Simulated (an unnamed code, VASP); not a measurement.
# AlRu in two plane-wave programs, part 2 of 2

Wanted: the spread between two codes on one cell, functional and k mesh. The cell is taken from a series of runs on this material, whose earlier steps may have relaxed, scaled, displaced or heated it; both programs get it as it stands.

VASP 6.6.1 and the unnamed code.

So far: Set-up; VASP: zone-centre phonons, LDA.

## Step 3: unnamed code: zone-centre phonons, LDA

Level of this step: the unnamed code beside VASP: Kohn-Sham DFT, plane waves, LDA (unnamed code).

The unnamed code runs on its PAW soft_1 files.

The same cell, functional (in two slightly different forms), mesh and smearing now go to the unnamed code, which takes its cutoff from its data sets.

File input.yaml:

```yaml
crystal:
  lattice:
    - [2.9665354288, 0.0166393172, 0.0]
    - [0.0166393172, 2.9665354288, 0.0]
    - [0.0, 0.0, 2.9417270377]
  atoms:
    - { symbol: Al, position: [0.0, 0.0, 0.0] }
    - { symbol: Ru, position: [0.5, 0.5, 0.5] }
kpoints:
  mp_grid: { grid: [16, 16, 16] }
hamiltonian:
  xc: lda
  pseudopotentials: { kind: paw, paw: { folder: soft_1 }, xc_functional: pbe }
scf:
  occupations: { method: methfessel_paxton, width: 0.2 }
output:
  eigenvalues: true
phonons:
  method: dfpt
```

Command:

```bash
$ dft run input.yaml --threads 4 --pin off --max-ram 10240MiB --backend cpu --events-out ev --progress --plain --runs-dir out
```

Numbers of over 12 decimals in the logs are rounded to 6 here.

Log:

```text
zone centre: on kpoints.mp_grid the ground state, and the responses unless they are solved on pairs of k-points, stand on 1170 of the mesh's 4096 k-points, reduced under 4 symmetry operations, with k and −k counted as one. Each operation leaves every solved displacement unchanged or reverses it
Engine: dft, aarch64-unknown-linux-gnu
Pseudopotentials: kind: paw
Pseudopotential: Al, paw, valence charge 3, recommended cutoff 420 eV (normal), soft_1/Al.paw
Pseudopotential: Ru, paw, valence charge 16, recommended cutoff 420 eV (normal), soft_1/Ru.paw
Functional definition: SPW92
  exchange = slater_x
  correlation = pw_c
Crystal: 2 atoms, lattice volume = 25.887 Å³
Basis set: ecut = 420 eV, 485 PW (Γ), exchange–correlation on 40×40×40 points (8 copies of the dense FFT grid, shifted against one another)
Bands: 14, of which v1, the nominal top of the filled ones, is band 10 counted from 1 (9 counted from 0)
Symmetry: 8 space group operations
k-points: 1170 of 4096 (irreducible under 4 space group operations)
Non-local potential: Al, projectors of the file, l = 0: 2, l = 1: 2, l = 2: 1
Non-local potential: Ru, projectors of the file, l = 0: 3, l = 1: 2, l = 2: 2, l = 3: 1
PAW form: soft (Blöchl's): semilocal exchange-correlation on the pseudo side does not see the compensation charge
PAW frozen core: Al, regenerated for the run's functional, and the local potential with it (the file was generated under x = pbe(κ = 0.804, μ = 0.219515), c = pbe(β = 0.066725))
PAW frozen core: Ru, regenerated for the run's functional, and the local potential with it (the file was generated under x = pbe(κ = 0.804, μ = 0.219515), c = pbe(β = 0.066725))
PAW one-centre angular grid: Al, 110 points (default); XC on 64 Gauss nodes
PAW one-centre angular grid: Ru, 590 points (default); XC on 64 Gauss nodes
Initial density: superposition of atomic densities (chi_scale 0.1, normalization cell, long waves kept (reshape's long-wave potential 0.00 eV rms))
Initial wavefunctions: pseudopotential atomic-orbital guess
Functional: x = slater, c = lda
SCF iter   1: F=—  HF=-6273.551539 eV  |F-HF|=—  |Δ(HF+E_count)|=         —  Δρ=1.17e-1  dr2=4.16e0  ethr=3.10e-3  ⟨swp⟩=4.7  Hψ=79417  notcnv=0
preconditioner: auto → none  [metal: Δε(μ)=0.006 eV  Ē_g=9.012 eV  σ=0.200 eV  W_gap=0.03  n_scr=6 (ndim 8)  ℏωp=24.2 eV  f_vac=0.000  D(μ)=1.35/eV (n_scr^D=18)  sad-step TF]
SCF iter   2: F=—  HF=-6272.858995 eV  |F-HF|=—  |Δ(HF+E_count)|=   6.93e-1  S|Δr|=    0.00e0  Δρ=6.91e-2  dr2=1.52e0  ethr=3.10e-3  ⟨swp⟩=2.9  Hψ=36976  notcnv=0  defer=77
SCF iter   3: F=—  HF=-6272.496252 eV  |F-HF|=—  |Δ(HF+E_count)|=   3.63e-1  S|Δr|=    0.00e0  Δρ=3.97e-3  dr2=4.12e-3  ethr=3.10e-3  ⟨swp⟩=2.0  Hψ=26973  notcnv=0  defer=77
SCF iter   4: F=—  HF=-6272.495810 eV  |F-HF|=—  |Δ(HF+E_count)|=   4.42e-4  S|Δr|=    0.00e0  Δρ=4.87e-4  dr2=1.50e-5  ethr=2.17e-5  ⟨swp⟩=1.3  Hψ=26453  notcnv=0  defer=77
SCF iter   5: F=—  HF=-6272.495821 eV  |F-HF|=—  |Δ(HF+E_count)|=   1.11e-5  S|Δr|=    0.00e0  Δρ=9.44e-5  dr2=1.29e-6  ethr=7.91e-8  ⟨swp⟩=2.3  Hψ=26239  notcnv=0  defer=77
SCF iter   6: F=—  HF=-6272.495823 eV  |F-HF|=—  |Δ(HF+E_count)|=   1.31e-6  S|Δr|=    0.00e0  Δρ=2.47e-5  dr2=9.65e-8  ethr=6.78e-9  ⟨swp⟩=2.0  Hψ=26043  notcnv=0  defer=77
SCF iter   7: F=—  HF=-6272.495823 eV  |F-HF|=—  |Δ(HF+E_count)|=   3.53e-8  S|Δr|=    0.00e0  Δρ=4.23e-6  dr2=3.47e-9  ethr=5.08e-10  ⟨swp⟩=2.5  Hψ=28048  notcnv=0  defer=77
SCF iter   8: F=—  HF=-6272.495823 eV  |F-HF|=—  |Δ(HF+E_count)|=   1.04e-9  S|Δr|=    0.00e0  Δρ=6.08e-7  dr2=5.02e-11  ethr=1.83e-11  ⟨swp⟩=2.8  Hψ=26189  notcnv=0  defer=77
SCF iter   9: F=-6272.495823 eV  HF=-6272.495823 eV  |F-HF|=2.73e-12  |Δ(HF+E_count)|=  1.73e-11  S|Δr|=    0.00e0  Δρ=1.02e-7  dr2=1.95e-12  ethr=1.00e-12  ⟨swp⟩=5.4  Hψ=63598  notcnv=0
the search or the solves at the SCF's close seem to have found levels that the self-consistency loop had missed (the run counts 2). By its estimate they hold under 1e-12 electrons; where the run keeps them, the occupations were computed again with them
SCF 1 converged in 9 iterations: F = -6272.495823 eV  dr2 = 1.95e-12
  greatest PAW one-centre occupation: 1.000 electrons in one spin orbital (limit 2), on the Ru atom at site 1 (counted from 0), in its partial waves of l = 0
DFPT response loops at Γ: preconditioner auto → Kerker (q_TF=auto, 2.591 Å⁻¹) (partly filled bands, converged f_vac=0.000); β = 1.00, the filter's whole step (`scf.mixing.beta` (0.50) is not read by the response loops under this deck's `scf.mixing.preconditioner`; to damp them name `kerker` or `kerker_dos`, under which they read `scf.mixing.beta`, and type it under 1.00, their step now; both keys bind the ground state too); Broyden in place of MSR1
SCF converged after 9 iterations
Stability not checked: this state was not tested for a lower state beside it, because cold or Methfessel-Paxton smearing, or corrected tetrahedra, fill the levels in a way that the test cannot read (fill_not_monotonic; see scf.lower_state_search)
Free energy (F): -6272.495823 eV
Harris-Foulkes:  -6272.495823 eV  (|F-HF|=2.73e-12)
Internal energy: -6272.494490 eV  (E = F + TS)
E sigma→0 (E₀):  -6272.495490 eV
Entropy (-TS):   -0.001332 eV (-0.666 meV/atom)
Fermi energy:    16.396498 eV
--- Per-component energies (eV) ---
  E_band       = -115.187911
  E_kinetic    = 490.019070
  E_local      = -1785.311714  (includes V_loc(G=0)·N_el)
  E_nonlocal   = 431.880733
  E_hartree    = 645.674956
  E_xc         = -208.992482
  E_vxc        = -247.287779  (∫ρ·V_xc dr)
  E_paw        = -3829.085966  (= ΣΔE_a)
  E_vpaw       = -295.838685  (= ΣTr[D̂ρ^β])
  E_aug_tail   = 0.000605  (compensation charges beyond the density's cutoff)
  E_ewald      = -2017.307093
  E_core_change = 0.627401  (= ΣΔE_core)
  E_smearing   = -0.001332  (= −TS)
  E_closure    = -0.000000  (closes the sum)
  Σ components = -6272.495823   (vs F -6272.495823, Δ=0.00e0)
--- Band table (eV; the first three rows and the last of 1170) ---
  k-point 0: bands = [... 6 lower, 12.6066, 16.5407, 16.5709, 16.6254, 22.4765, 22.4924, 22.7446, 27.5450]
  k-point 1: bands = [... 6 lower, 12.6395, 16.4650, 16.5214, 16.5512, 22.3516, 22.6391, 22.6502, 27.4029]
  k-point 2: bands = [... 6 lower, 12.7217, 16.1869, 16.2482, 16.5812, 21.4685, 23.0851, 23.0869, 26.9071]
  k-point 1169: bands = [... 6 lower, 11.5883, 18.0433, 18.1080, 19.0713, 20.4657, 20.6186, 20.6510, 25.1897]
--- Phonons (Γ-DFPT): 4 representative perturbations + reference, on 1170 of 4096 k-points (Σ response iterations 12) ---
  k mesh reduced under 4 symmetry operations, with k and −k counted as one. Each operation leaves every solved displacement unchanged or reverses it
  ASR residual: 1.097e-4 → 0.000e0 eV/Å²; symmetrization residual: 1.044e-6 eV/Å²
  ASR residual per site (eV/Å²): 9.14e-6 1.10e-4
  Γ frequencies (cm⁻¹): 0.00 0.00 0.00 314.93 321.13 330.92
  non-analytic LO–TO correction: not included (Born effective charges unavailable; polar crystals: no LO–TO splitting at Γ)
```

Wall time 36 s (4 threads of Arm Neoverse V1, shared host); peak memory 1.3 GiB.

## Step 4: Side by side

Known differences besides the potentials themselves: the data sets hold 19 valence electrons in the unnamed code (on its PAW soft_1 files) and 17 in VASP; the cutoff is 420 eV in the unnamed code and 500 eV in VASP; VASP's log shows a relativistic correction to its local exchange, the unnamed code's none. Total energies have different zeros and are not compared.

Both answers:

| quantity | unnamed code | VASP | difference |
| --- | --- | --- | --- |
| optical mode 1 (cm⁻¹) | 314.9 | 317.1 | -0.69 % |
| optical mode 2 (cm⁻¹) | 321.1 | 323.4 | -0.69 % |
| optical mode 3 (cm⁻¹) | 330.9 | 333.3 | -0.70 % |

Modes are paired by rising frequency, not by their patterns, so a pair may set unlike modes beside each other; they are those without the splitting of longitudinal modes.

## Step 5: Outcome

| Item | Value |
| --- | --- |
| r.m.s. difference of the optical zone-centre modes, each program's sorted by frequency (zone-centre phonons, LDA) | 2.3 cm⁻¹ |
| difference in optical mode 3 (zone-centre phonons, LDA) | -0.7 % |

What this shows: The r.m.s. difference of the optical zone-centre modes, each program's sorted by frequency is 2.3 cm⁻¹ (zone-centre phonons, LDA). The data sets hold unlike numbers of valence electrons (19 in the unnamed code and 17 in VASP), so part of the differences may come from the potentials. Among the rows given in per cent, the largest difference of the zone-centre phonons, LDA pair is in optical mode 3, -0.7 %. How closely two codes agree says nothing of how well the functional describes the real material.

[Lines on the potential files, build, host, timing and source positions are cut from VASP's logs without a mark.]

[Logs are printed without paths, hosts, clocks, repeated set-up lines and the standing remarks that a program may print on its own settings, such as how far it seeks lower states.]

[Hosts, paths, dates, database ids (printed as entryN), source tags and the programs' standing remarks are cut or masked in the printed files.]

[VASP runs that did not converge can be left out without a line of their own.]
